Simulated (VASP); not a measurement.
# KCdF3 (Pm-3m) in VASP: notebook

KCdF3 is run at these levels: PBEsol+D3(BJ), PBEsol, BLYP+D3(BJ); tasks: single point, relaxation of cell and atoms.

All numbers are computed with VASP 6.6.1; they aren't measurements. Logs are shortened: lines on timing, memory, paths and dates and some standing lists are left out, and cuts for length are marked.

## 1. The cell of the first run

It takes space group Pm-3m (No. 221, cubic). The conventional cell has a = 4.355 Å, b = 4.355 Å, c = 4.355 Å, α = 90.00°, β = 90.00°, γ = 90.00°. Within 4.1 Å of K (site symmetry m-3m) lie 12 F at 3.08 Å and 8 Cd at 3.77 Å. Within 2.9 Å of Cd (site symmetry m-3m) lie 6 F at 2.18 Å. Within 2.9 Å of F (site symmetry 4/mmm) lie 2 Cd at 2.18 Å.

## 2. Single point, PBEsol+D3(BJ)

File INCAR:

```
SYSTEM = KCdF3
  PREC = Accurate
  ENCUT = 520
  EDIFF = 1E-7
  ISMEAR = 0
  SIGMA = 0.01
  LREAL = .False.
  LASPH = .True.
  NELM = 80
  ALGO = Normal
  ISIF = 2
  LWAVE = .False.
  LCHARG = .False.
  GGA = PS
  IVDW = 12
  NBANDS = 29
```

File KPOINTS:

```
regular mesh
0
Gamma
  4 4 4
  0 0 0
```

File POSCAR:

```
KCdF3
1.0
    4.3551783209      0.0000000000      0.0000000000
    0.0000000000      4.3551783209      0.0000000000
    0.0000000000      0.0000000000      4.3551783209
K Cd F
1 1 3
Direct
    0.0000000000      0.0000000000      0.0000000000
    0.5000000000      0.5000000000      0.5000000000
    0.0000000000      0.5000000000      0.5000000000
    0.5000000000      0.0000000000      0.5000000000
    0.5000000000      0.5000000000      0.0000000000
```

Potentials or basis: VASP PAW PBE potentials, release 64 (K_sv, Cd, F).

Started as:

```bash
$ cat potpaw_PBE.64/K_sv/POTCAR potpaw_PBE.64/Cd/POTCAR potpaw_PBE.64/F/POTCAR > POTCAR
$ mpirun -np 1 vasp_std > vasp.out
```

OUTCAR:

```text
SYSTEM = KCdF3
   PREC = Accurate
   ENCUT = 520
   EDIFF = 1E-7
   ISMEAR = 0
   LREAL = .False.
   LASPH = .True.
   NELM = 80
   ISIF = 2
   GGA = PS
   IVDW = 12
 IVDW          = 12

 ion  position               nearest neighbor table
   1  0.000  0.000  0.000-   2 3.77   2 3.77   2 3.77   2 3.77   2 3.77   2 3.77   2 3.77   2 3.77

   2  0.500  0.500  0.500-   3 2.18   4 2.18   5 2.18   5 2.18   4 2.18   3 2.18   1 3.77   1 3.77
                             1 3.77   1 3.77   1 3.77   1 3.77   1 3.77   1 3.77
   3  0.000  0.500  0.500-   2 2.18   2 2.18
   4  0.500  0.000  0.500-   2 2.18   2 2.18
   5  0.500  0.500  0.000-   2 2.18   2 2.18

  LATTYP: Found a simple cubic cell.
 ALAT       =     4.3551783209

  Lattice vectors:

 A1 = (   4.3551783209,   0.0000000000,   0.0000000000)
 A2 = (   0.0000000000,   4.3551783209,   0.0000000000)
 A3 = (   0.0000000000,   0.0000000000,   4.3551783209)

Analysis of symmetry for initial positions (statically):
=====================================================================
 Subroutine PRICEL returns:
 Original cell was already a primitive cell.

 Routine SETGRP: Setting up the symmetry group for a
 simple cubic supercell.

 Subroutine GETGRP returns: Found 48 space group operations
 (whereof 48 operations were pure point group operations)
 out of a pool of 48 trial point group operations.

The static configuration has the point symmetry O_h .

Analysis of symmetry for dynamics (positions and initial velocities):
=====================================================================
 Subroutine PRICEL returns:
 Original cell was already a primitive cell.

 Routine SETGRP: Setting up the symmetry group for a
 simple cubic supercell.

 Subroutine GETGRP returns: Found 48 space group operations
 (whereof 48 operations were pure point group operations)
 out of a pool of 48 trial point group operations.

The dynamic configuration has the point symmetry O_h .

 Subroutine INISYM returns: Found 48 space group operations
 (whereof 48 operations are pure point group operations),
 and found     1 'primitive' translations

----------------------------------------------------------------------------------------

                                     Primitive cell

  volume of cell :      82.6072

  direct lattice vectors                    reciprocal lattice vectors
     4.355178321  0.000000000  0.000000000     0.229611723  0.000000000  0.000000000
     0.000000000  4.355178321  0.000000000     0.000000000  0.229611723  0.000000000
[... 79 lines left out ...]
   NSW    =      0    number of steps for IOM
   IBRION =     -1    ionic relax: 0-MD 1-quasi-New 2-CG
   NFREE  =      0    steps in history (QN), initial steepest desc. (CG)
   ISIF   =      2    stress and relaxation
   ISYM   =      2    0-nonsym 1-usesym 2-fastsym
   POTIM  = 0.5000    time-step for ionic-motion
   TEBEG  =    0.0;   TEEND  =   0.0 temperature during run
   PSTRESS=    0.0 pullay stress
   NELECT =      42.0000    total number of electrons
   NUPDOWN=      -1.0000    fix difference up-down
   EMIN   =  10.00;   EMAX   =-10.00  energy-range for DOS
   EFERMI =   0.00;   METHOD = LEGACY
   ISMEAR =     0;   SIGMA  =   0.01  broadening in eV -4-tet -1-fermi 0-gaus
   EFERMI_NEDOS =   21; number of points for ismear=-14 and -15
   IALGO  =     38    algorithm
   IMIX   =      4    mixing-type and parameters
     AMIX     =   0.40;   BMIX     =  1.00
     AMIX_MAG =   1.60;   BMIX_MAG =  1.00
  volume/ion in A,a.u.               =      16.52       111.49
  Fermi-wavevector in a.u.,A,eV,Ry     =   1.306628  2.469169 23.228913  1.707277
  Thomas-Fermi vector in A             =   2.437417
   LORBIT       =      0    0 simple, 1 ext, 2 COOP (PROOUT), +10 PAW based schemes
   GGA     = PS    functional components
   LHFCALC =     F    Hartree Fock is set to
   AEXX    =    0.0000 exact exchange contribution
   IVDW    =    12    specifies the selected vdW correction
   LEPSILON=     F    determine dielectric tensor
   LRPA    =     F    only Hartree local field effects (RPA)
 non-spin polarized calculation
 Gauss-broadening in eV      SIGMA  =   0.01
  energy-cutoff  :      520.00
  volume of cell :       82.61
 maximum number of plane-waves:      2272
   NGX = 17   NGY = 17   NGZ = 17

 number of electron      41.9999968 magnetization

 Free energy of the ion-electron system (eV)
  ---------------------------------------------------
  ext. energy  EPLUGINS =         0.00000000
  ---------------------------------------------------
  free energy    TOTEN  =       -20.14281967 eV

  energy without entropy =      -20.14281967  energy(sigma->0) =      -20.14281967

 E-fermi :  -1.2973     XC(G=0):  -9.3202

 val. band max:       -1.3743541248   @ k =   0.5000   0.5000   0.5000
 cond. band min:       1.5646349100   @ k =   0.0000   0.0000   0.0000
 fundamental gap:      2.9389890349
 Fermi energy:        -1.2973230786

 k-point     1 :       0.0000    0.0000    0.0000
  band No.  band energies     occupation
      1     -28.9685      2.00000
      2     -22.4204      2.00000
      3     -22.0970      2.00000
      4     -22.0970      2.00000
      5     -12.4964      2.00000
      6     -12.4964      2.00000
[... 309 lines left out ...]
     28       9.9942      0.00000
     29       9.9943      0.00000

------------------------ aborting loop because EDIFF is reached ----------------------------------------

 Edisp (eV)   -0.66603

 E8    (eV) :    -0.4323

  FORCE on cell =-STRESS in cart. coord.  units (eV):
  Direction    XX          YY          ZZ          XY          YZ          ZX
  --------------------------------------------------------------------------------------
  -------------------------------------------------------------------------------------
  Total       0.31533     0.31533     0.31533     0.00000     0.00000    -0.00000
  in kB       6.11595     6.11595     6.11595     0.00000     0.00000    -0.00000
  external pressure =        6.12 kB  Pullay stress =        0.00 kB

 VOLUME and BASIS-vectors are now :
 -----------------------------------------------------------------------------
  energy-cutoff  :      520.00
  volume of cell :       82.61
      direct lattice vectors                 reciprocal lattice vectors
     4.355178321  0.000000000  0.000000000     0.229611723  0.000000000  0.000000000
     0.000000000  4.355178321  0.000000000     0.000000000  0.229611723  0.000000000
     0.000000000  0.000000000  4.355178321     0.000000000  0.000000000  0.229611723

 POSITION                                       TOTAL-FORCE (eV/Angst)
 -----------------------------------------------------------------------------------
      0.00000      0.00000      0.00000         0.000000      0.000000      0.000000
      2.17759      2.17759      2.17759         0.000000      0.000000      0.000000
      0.00000      2.17759      2.17759         0.000000      0.000000      0.000000
      2.17759      0.00000      2.17759         0.000000      0.000000      0.000000
      2.17759      2.17759      0.00000         0.000000      0.000000      0.000000
 -----------------------------------------------------------------------------------
    total drift:                                0.000000     -0.000000     -0.000000

  FREE ENERGIE OF THE ION-ELECTRON SYSTEM (eV)
  ---------------------------------------------------
  free  energy   TOTEN  =       -20.8088479299 eV

  energy  without entropy=      -20.8088479299  energy(sigma->0) =      -20.80884793
```

OSZICAR:

```text
N       E                     dE             d eps       ncg     rms          rms(c)
DAV:   1     0.338675844785E+03    0.33868E+03   -0.23177E+04   580   0.143E+03
DAV:   2    -0.260989443630E+01   -0.34129E+03   -0.33169E+03   672   0.381E+02
DAV:   3    -0.218707957284E+02   -0.19261E+02   -0.19180E+02   697   0.924E+01
DAV:   4    -0.223709440202E+02   -0.50015E+00   -0.49926E+00   895   0.114E+01
DAV:   5    -0.223742430869E+02   -0.32991E-02   -0.32990E-02   679   0.953E-01    0.129E+01
DAV:   6    -0.201554010131E+02    0.22188E+01   -0.73208E+00   729   0.308E+01    0.967E+00
DAV:   7    -0.201726060172E+02   -0.17205E-01   -0.95789E-01   658   0.682E+00    0.602E+00
DAV:   8    -0.201590940093E+02    0.13512E-01   -0.26340E-01   647   0.381E+00    0.997E-01
DAV:   9    -0.201418319638E+02    0.17262E-01   -0.73676E-02   705   0.218E+00    0.135E-01
DAV:  10    -0.201426564853E+02   -0.82452E-03   -0.48477E-03   680   0.588E-01    0.122E-01
DAV:  11    -0.201427909423E+02   -0.13446E-03   -0.16907E-04   774   0.102E-01    0.757E-02
DAV:  12    -0.201428179196E+02   -0.26977E-04   -0.17024E-04   638   0.103E-01    0.227E-02
DAV:  13    -0.201428195723E+02   -0.16527E-05   -0.61769E-06   722   0.191E-02    0.397E-03
DAV:  14    -0.201428196717E+02   -0.99469E-07   -0.25185E-07   573   0.620E-03
   1 F= -.20808848E+02 E0= -.20808848E+02  d E =-.632319E-29
```

Run time: 12 s. Hardware: 1 thread of Intel Xeon Platinum 8559C (Emerald Rapids), shared host; peak memory 0.19 GiB.

Results:

* Free energy: -20.8088 eV
* Pressure: 0.6 GPa
* Band gap on the k mesh: 2.94 eV, indirect (least direct gap 4.83 eV)
* Dispersion energy per atom: -0.133 eV

Caveat: the PAW data sets were made with another functional, which shifts forces and pressure a little.

## 3. Single point, PBEsol

This run uses another cell than the first one, of 16.86 Å³/atom, 1.021 times its volume.

File INCAR:

```
ALGO = Normal ; EDIFF = 1E-6
ENCUT = 520 ; GGA = PS
ISIF = 2 ; ISMEAR = 0
LASPH = True ; LCHARG = False
LREAL = False ; LWAVE = False
NBANDS = 29 ; NELM = 100
PREC = Accurate ; SIGMA = 0.01
```

File KPOINTS:

```
k-points
0
Gamma
  4 4 4
```

Edit POSCAR of step 2 so:

```diff
@@ -2,5 +2,5 @@
 1.0
-    4.3551783209      0.0000000000      0.0000000000
-    0.0000000000      4.3551783209      0.0000000000
-    0.0000000000      0.0000000000      4.3551783209
+    4.3847690586      0.0000000000      0.0000000000
+    0.0000000000      4.3847690586      0.0000000000
+    0.0000000000      0.0000000000      4.3847690586
 K Cd F
```

Potentials or basis: VASP PAW PBE potentials, release 64 (K_sv, Cd, F).

Started as:

```bash
$ cat potpaw_PBE.64/K_sv/POTCAR potpaw_PBE.64/Cd/POTCAR potpaw_PBE.64/F/POTCAR > POTCAR
$ mpirun -np 1 vasp_std > vasp.out
```

Wall time 17 s (1 thread of Intel Xeon Platinum 8559C (Emerald Rapids), shared host); peak memory 0.2 GiB.

It converged, with:

```yaml
Free_energy: -20.1582 eV
Pressure: 0.5 GPa
Band_gap_on_the_k_mesh: 2.93 eV, indirect (least direct gap 4.70 eV)
```

Levels at points of the mesh, in eV from the valence-band top:
```tsv
k point	band 17	band 18	band 19	band 20	band 21	band 22	band 23	band 24	band 25	band 26
(0.00, 0.00, 0.00)	-1.83	-1.83	-1.77	-1.77	-1.77	2.93	8.18	8.18	8.54	10.29
(0.50, 0.00, 0.00)	-1.84	-1.84	-1.75	-1.63	-1.63	5.49	6.85	8.91	9.93	9.93
(0.50, 0.50, 0.00)	-2.04	-1.68	-1.68	-1.43	0.00	6.87	8.54	8.54	8.81	10.42
(0.50, 0.50, 0.50)	-1.42	-1.42	-1.42	0.00	0.00	7.62	7.62	7.62	8.77	10.18
```

Caveat: the PAW data sets were made with another functional, which shifts forces and pressure a little. A k mesh can miss the band edges.

(Part 1 of 2 ends here.)
